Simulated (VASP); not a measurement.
# Ti2Ag (I4/mmm) in VASP: electric field gradients with r2SCAN

Aim: the electric field gradients of Ti2Ag with r2SCAN.

Everything below comes from runs of VASP 6.6.1. Logs are shortened: lines on timing, memory, paths and dates and some standing lists are left out, and cuts for length are marked.

## 1. The cell of the first run

Symmetry: I4/mmm, No. 139, tetragonal system. The conventional cell has a = 2.945 Å, b = 2.945 Å, c = 11.824 Å, α = 90.00°, β = 90.00°, γ = 90.00°. Within 3.7 Å of Ti (site symmetry 4mm) lie 8 Ti at 2.79 to 2.95 Å and 4 Ag at 2.91 Å. Ag (site symmetry 4/mmm) has 8 Ti at 2.91 Å and 4 Ag at 2.95 Å within 3.8 Å.

## 2. Electric field gradients, r2SCAN

POSCAR

```
Ti2Ag
1.0
   -1.4726641200      1.4726641200      5.9119578700
    1.4726641200     -1.4726641200      5.9119578700
    1.4726641200      1.4726641200     -5.9119578700
Ti Ag
2 1
Direct
    0.3284893800      0.3284893800      0.0000000000
    0.6715106200      0.6715106200      0.0000000000
    0.0000000000      0.0000000000      0.0000000000
```

INCAR.step1

```
SYSTEM = Ti2Ag
ALGO = Normal ; EDIFF = 1E-4
ENCUT = 520 ; GGA = PE
ISMEAR = -1 ; LASPH = .True.
LCHARG = .False. ; LREAL = .False.
LWAVE = .True. ; NBANDS = 24
NELM = 100 ; PREC = Accurate
SIGMA = 0.08
```

INCAR.step2

```
SYSTEM = Ti2Ag
ALGO = Normal ; EDIFF = 1E-8
ENCUT = 520 ; ISIF = 2
ISMEAR = -1 ; ISTART = 1
LASPH = .True. ; LCHARG = .False.
LEFG = .True. ; LMIXTAU = .True.
LREAL = .False. ; LWAVE = .False.
METAGGA = R2SCAN ; NBANDS = 24
NELM = 100 ; PREC = Accurate
SIGMA = 0.08
```

KPOINTS

```
k-points
0
Gamma
  19 19 19
  0 0 0
```

Potentials or basis: VASP PAW PBE potentials, release 64 (Ti_sv, Ag).

Command:

```bash
cat potpaw_PBE.64/Ti_sv/POTCAR potpaw_PBE.64/Ag/POTCAR > POTCAR
cp INCAR.step1 INCAR
mpirun -np 1 vasp_std > vasp.out
cp INCAR.step2 INCAR
mpirun -np 1 vasp_std > vasp.out
```

OUTCAR:

```text
SYSTEM = Ti2Ag
   EDIFF = 1E-8
   ENCUT = 520
   ISIF = 2
   ISMEAR = -1
   ISTART = 1
   LASPH = .True.
   LREAL = .False.
   METAGGA = R2SCAN
   NELM = 100
   PREC = Accurate

 ion  position               nearest neighbor table
   1  0.328  0.328  0.000-   2 2.79   2 2.79   2 2.79   2 2.79   3 2.91   3 2.91   3 2.91   3 2.91

   2  0.672  0.672  0.000-   1 2.79   1 2.79   1 2.79   1 2.79   3 2.91   3 2.91   3 2.91   3 2.91

   3  0.000  0.000  0.000-   2 2.91   2 2.91   2 2.91   1 2.91   2 2.91   1 2.91   1 2.91   1 2.91

  LATTYP: Found a body centered tetragonal cell.
 ALAT       =     2.9453282400
 C/A-ratio  =     4.0144645271

  Lattice vectors:

 A1 = (  -1.4726641200,   1.4726641200,   5.9119578700)
 A2 = (   1.4726641200,  -1.4726641200,   5.9119578700)
 A3 = (   1.4726641200,   1.4726641200,  -5.9119578700)

Analysis of symmetry for initial positions (statically):
=====================================================================
 Subroutine PRICEL returns:
 Original cell was already a primitive cell.

 Routine SETGRP: Setting up the symmetry group for a
 body centered tetragonal supercell.

 Subroutine GETGRP returns: Found 16 space group operations
 (whereof 16 operations were pure point group operations)
 out of a pool of 16 trial point group operations.

The static configuration has the point symmetry D_4h.

Analysis of symmetry for dynamics (positions and initial velocities):
=====================================================================
 Subroutine PRICEL returns:
 Original cell was already a primitive cell.

 Routine SETGRP: Setting up the symmetry group for a
 body centered tetragonal supercell.

 Subroutine GETGRP returns: Found 16 space group operations
 (whereof 16 operations were pure point group operations)
 out of a pool of 16 trial point group operations.

The dynamic configuration has the point symmetry D_4h.

 Subroutine INISYM returns: Found 16 space group operations
 (whereof 16 operations are pure point group operations),
 and found     1 'primitive' translations

----------------------------------------------------------------------------------------

                                     Primitive cell

  volume of cell :      51.2860

  direct lattice vectors                    reciprocal lattice vectors
    -1.472664120  1.472664120  5.911957870     0.000000000  0.339520732  0.084574351
     1.472664120 -1.472664120  5.911957870     0.339520732  0.000000000  0.084574351
     1.472664120  1.472664120 -5.911957870     0.339520732  0.339520732  0.000000000

  length of vectors
     6.268071879  6.268071879  6.268071879     0.349895911  0.349895911  0.480154824

  position of ions in fractional coordinates (direct lattice)
     0.328489380  0.328489380  0.000000000
     0.671510620  0.671510620  0.000000000
     0.000000000  0.000000000  0.000000000

  ion indices of the primitive-cell ions
   primitive index   ion index
                 1           1
                 2           2
                 3           3

----------------------------------------------------------------------------------------

 KPOINTS: k-points

Automatic generation of k-mesh.
 Grid dimensions read from file:
 generate k-points for:   19   19   19

 Generating k-lattice:

  Cartesian coordinates                     Fractional coordinates (reciprocal lattice)
     0.000000000  0.017869512  0.004451282     0.052631579  0.000000000 -0.000000000
     0.017869512  0.000000000  0.004451282     0.000000000  0.052631579 -0.000000000
     0.017869512  0.017869512  0.000000000     0.000000000  0.000000000  0.052631579

  Length of vectors
     0.018415574  0.018415574  0.025271307

  Shift w.r.t. Gamma in fractional coordinates (k-lattice)
     0.000000000  0.000000000  0.000000000

 Subroutine IBZKPT returns following result:
 ===========================================

 Found    550 irreducible k-points:

 Following reciprocal coordinates:
            Coordinates               Weight
  0.000000  0.000000  0.000000      1.000000
  0.052632 -0.000000  0.000000      8.000000
  0.105263 -0.000000  0.000000      8.000000
  0.157895  0.000000  0.000000      8.000000
  0.210526  0.000000  0.000000      8.000000
  0.263158 -0.000000  0.000000      8.000000
[... 16 lines left out ...]
 -0.315789  0.052632 -0.000000     16.000000
 -0.263158  0.052632 -0.000000     16.000000
 [... further k-points ...]
   k-points           NKPTS =    550   k-points in BZ     NKDIM =    550   number of bands    NBANDS=     24
   number of dos      NEDOS =    301   number of ions     NIONS =      3
   total plane-waves  NPLWV = 110592
   dimension x,y,z NGX =    48 NGY =   48 NGZ =   48
   dimension x,y,z NGXF=    96 NGYF=   96 NGZF=   96
   ions per type =               2   1
   NGX,Y,Z   is equivalent  to a cutoff of  12.73, 12.73, 12.73 a.u.
   NGXF,Y,Z  is equivalent  to a cutoff of  25.46, 25.46, 25.46 a.u.
 SYSTEM =  Ti2Ag
   PREC   = accura    normal or accurate (medium, high low for compatibility)
   ISTART =      1    job   : 0-new  1-cont  2-samecut
   ICHARG =      0    charge: 1-file 2-atom 10-const
   ISPIN  =      1    spin polarized calculation?
   LNONCOLLINEAR =      F non collinear calculations
   LSORBIT =      F    spin-orbit coupling
   LASPH  =      T    aspherical Exc in radial PAW
   ENCUT  =  520.0 eV  38.22 Ry    6.18 a.u.  11.65 11.65 11.65*2*pi/ulx,y,z
   NELM   =    100;   NELMIN=  2; NELMDL=  0     # of ELM steps
   EDIFF  = 0.1E-07   stopping-criterion for ELM
   LREAL  =      F    real-space projection
   EDIFFG = 0.1E-06   stopping-criterion for IOM
   NSW    =      0    number of steps for IOM
   IBRION =     -1    ionic relax: 0-MD 1-quasi-New 2-CG
   NFREE  =      0    steps in history (QN), initial steepest desc. (CG)
   ISIF   =      2    stress and relaxation
   ISYM   =      2    0-nonsym 1-usesym 2-fastsym
   POTIM  = 0.5000    time-step for ionic-motion
   TEBEG  =    0.0;   TEEND  =   0.0 temperature during run
   PSTRESS=    0.0 pullay stress
   NELECT =      35.0000    total number of electrons
   NUPDOWN=      -1.0000    fix difference up-down
   EMIN   =  10.00;   EMAX   =-10.00  energy-range for DOS
   EFERMI =   0.00;   METHOD = LEGACY
   ISMEAR =    -1;   SIGMA  =   0.08  broadening in eV -4-tet -1-fermi 0-gaus
   EFERMI_NEDOS =   21; number of points for ismear=-14 and -15
   IALGO  =     38    algorithm
   IMIX   =      4    mixing-type and parameters
     AMIX     =   0.40;   BMIX     =  1.00
     AMIX_MAG =   1.60;   BMIX_MAG =  1.00
  volume/ion in A,a.u.               =      17.10       115.36
  Fermi-wavevector in a.u.,A,eV,Ry     =   1.441334  2.723726 28.265334  2.077443
  Thomas-Fermi vector in A             =   2.559978
   LORBIT       =      0    0 simple, 1 ext, 2 COOP (PROOUT), +10 PAW based schemes
   METAGGA = R2SCAN    functional components
   LHFCALC =     F    Hartree Fock is set to
   AEXX    =    0.0000 exact exchange contribution
   IVDW    =     0    specifies the selected vdW correction
   LEPSILON=     F    determine dielectric tensor
   LRPA    =     F    only Hartree local field effects (RPA)
 non-spin polarized calculation
  energy-cutoff  :      520.00
  volume of cell :       51.29
 maximum number of plane-waves:      1406
   NGX = 23   NGY = 23   NGZ = 23

 number of electron      35.0000000 magnetization

 Free energy of the ion-electron system (eV)
  ---------------------------------------------------
  ext. energy  EPLUGINS =         0.00000000
  ---------------------------------------------------
  free energy    TOTEN  =       -47.44479945 eV

  energy without entropy =      -47.40822632  energy(sigma->0) =      -47.42651288

 E-fermi :   8.6791     XC(G=0): -12.7147

 val. band max:        8.6747277005   @ k =  -0.3158   0.3684   0.0526
 cond. band min:       8.6811819534   @ k =  -0.2632  -0.4737   0.2105
 fundamental gap:      0.0064542529
 Fermi energy:         8.6790796731

 k-point     1 :       0.0000    0.0000    0.0000
  band No.  band energies     occupation
      1     -50.7417      2.00000
      2     -50.6077      2.00000
      3     -26.0897      2.00000
      4     -25.8050      2.00000
      5     -25.8050      2.00000
      6     -25.6900      2.00000
[... 16 lines left out ...]
     23      11.1709      0.00000
     24      11.2912      0.00000

 k-point     2 :       0.0526   -0.0000    0.0000
  band No.  band energies     occupation
      1     -50.7399      2.00000
      2     -50.6076      2.00000
      3     -26.0884      2.00000
      4     -25.8211      2.00000
      5     -25.8028      2.00000
      6     -25.6833      2.00000
[... 16 lines left out ...]
     23      10.9558      0.00000
     24      11.4171      0.00000

 k-point     3 :       0.1053   -0.0000    0.0000
  band No.  band energies     occupation
      1     -50.7343      2.00000
      2     -50.6074      2.00000
      3     -26.0850      2.00000
      4     -25.8607      2.00000
      5     -25.7965      2.00000
      6     -25.6708      2.00000
[... 16 lines left out ...]
     23      10.7259      0.00000
     24      11.5812      0.00000
[... 514 lines left out ...]
 k-point    23 :      -0.3158    0.0526   -0.0000
  band No.  band energies     occupation
      1     -50.6845      2.00000
      2     -50.6118      2.00000
      3     -26.1023      2.00000
      4     -26.0751      2.00000
      5     -25.7548      2.00000
      6     -25.7529      2.00000
[... 16 lines left out ...]
     23      11.3565      0.00000
     24      11.7718      0.00000

 k-point    24 :      -0.2632    0.0526   -0.0000
  band No.  band energies     occupation
      1     -50.6989      2.00000
      2     -50.6091      2.00000
      3     -26.0865      2.00000
      4     -26.0234      2.00000
      5     -25.7720      2.00000
      6     -25.7356      2.00000
[... 16 lines left out ...]
     23      11.2593      0.00000
     24      11.7415      0.00000

 [... further k-points ...]

------------------------ aborting loop because EDIFF is reached ----------------------------------------

  FORCE on cell =-STRESS in cart. coord.  units (eV):
  Direction    XX          YY          ZZ          XY          YZ          ZX
  --------------------------------------------------------------------------------------
  -------------------------------------------------------------------------------------
  Total        0.0049852      0.0049852      0.1997215      0.0000000     -0.0000000      0.0000000
  in kB        0.1557383      0.1557383      6.2393116      0.0000000     -0.0000000      0.0000000
  external PRESSURE =       2.1835961 kB  Pullay stress =       0.0000000 kB

 VOLUME and BASIS-vectors are now :
 -----------------------------------------------------------------------------
  energy-cutoff  :      520.00
  volume of cell :       51.29
      direct lattice vectors                 reciprocal lattice vectors
    -1.472664120  1.472664120  5.911957870     0.000000000  0.339520732  0.084574351
     1.472664120 -1.472664120  5.911957870     0.339520732  0.000000000  0.084574351
     1.472664120  1.472664120 -5.911957870     0.339520732  0.339520732  0.000000000

 POSITION                                       TOTAL-FORCE (eV/Angst)
 -----------------------------------------------------------------------------------
      0.00000      0.00000      3.88403         0.000000      0.000000      0.039635
      0.00000      0.00000      7.93988         0.000000      0.000000     -0.039635
      0.00000      0.00000      0.00000        -0.000000     -0.000000      0.000000
 -----------------------------------------------------------------------------------
    total drift:                               -0.000000     -0.000000      0.000000

  FREE ENERGIE OF THE ION-ELECTRON SYSTEM (eV)
  ---------------------------------------------------
  free  energy   TOTEN  =       -47.4447994465 eV

  energy  without entropy=      -47.4082263199  energy(sigma->0) =      -47.42651288

 Electric field gradients (V/A^2)
---------------------------------------------------------------------
 ion       V_xx      V_yy      V_zz      V_xy      V_xz      V_yz
---------------------------------------------------------------------
   1      -3.867    -3.867     7.733     0.001     0.001     0.001
   2      -3.867    -3.867     7.733     0.001     0.001     0.001
   3      25.362    25.362   -50.723     0.000    -0.000    -0.000
---------------------------------------------------------------------

 Electric field gradients after diagonalization (V/A^2)
 (convention: |V_zz| > |V_xx| > |V_yy|)
----------------------------------------------------------------------
 ion       V_xx      V_yy      V_zz     asymmetry (V_yy - V_xx)/ V_zz
----------------------------------------------------------------------
   1      -3.867    -3.866     7.733       0.000
   2      -3.867    -3.866     7.733       0.000
   3      25.362    25.361   -50.723       0.000
----------------------------------------------------------------------

           NMR quadrupolar parameters

 Cq : quadrupolar parameter    Cq=e*Q*V_zz/h
 eta: asymmetry parameters     (V_yy - V_xx)/ V_zz
 Q  : nuclear electric quadrupole moment in mb (millibarn)
----------------------------------------------------------------------
 ion       Cq(MHz)       eta       Q (mb)
----------------------------------------------------------------------
   1       0.019       0.000       1.000
   2       0.019       0.000       1.000
   3      -0.123       0.000       1.000
----------------------------------------------------------------------
```

It took 1.8 h on 1 thread of Intel Xeon 6975P-C (Granite Rapids), shared host; peak memory 0.86 GiB.

What came out:

* Free energy: -47.4448 eV
* Pressure: 0.2 GPa
* Largest force: 0.040 eV/Å

Forces in eV/Å, atoms in the order of the input:
```
Ti   0.000  0.000  0.040
Ti   0.000  0.000 -0.040
Ag   0.000  0.000  0.000
```

Stress tensor (GPa, compression positive):
```
0.02 0.00 0.00
0.00 0.02 0.00
0.00 0.00 0.62
```

Electric field gradients, principal values (V/Å²):
```tsv
atom	least	middle	greatest (by size)
1 Ti	-3.866	-3.867	7.733
2 Ti	-3.866	-3.867	7.733
3 Ag	25.361	25.362	-50.723
```

Caveat: without QUAD_EFG the Cq values of the log hold for a quadrupole moment of 1 mb, not for the nuclei; the PAW data sets were made with another functional, which shifts forces and pressure a little.
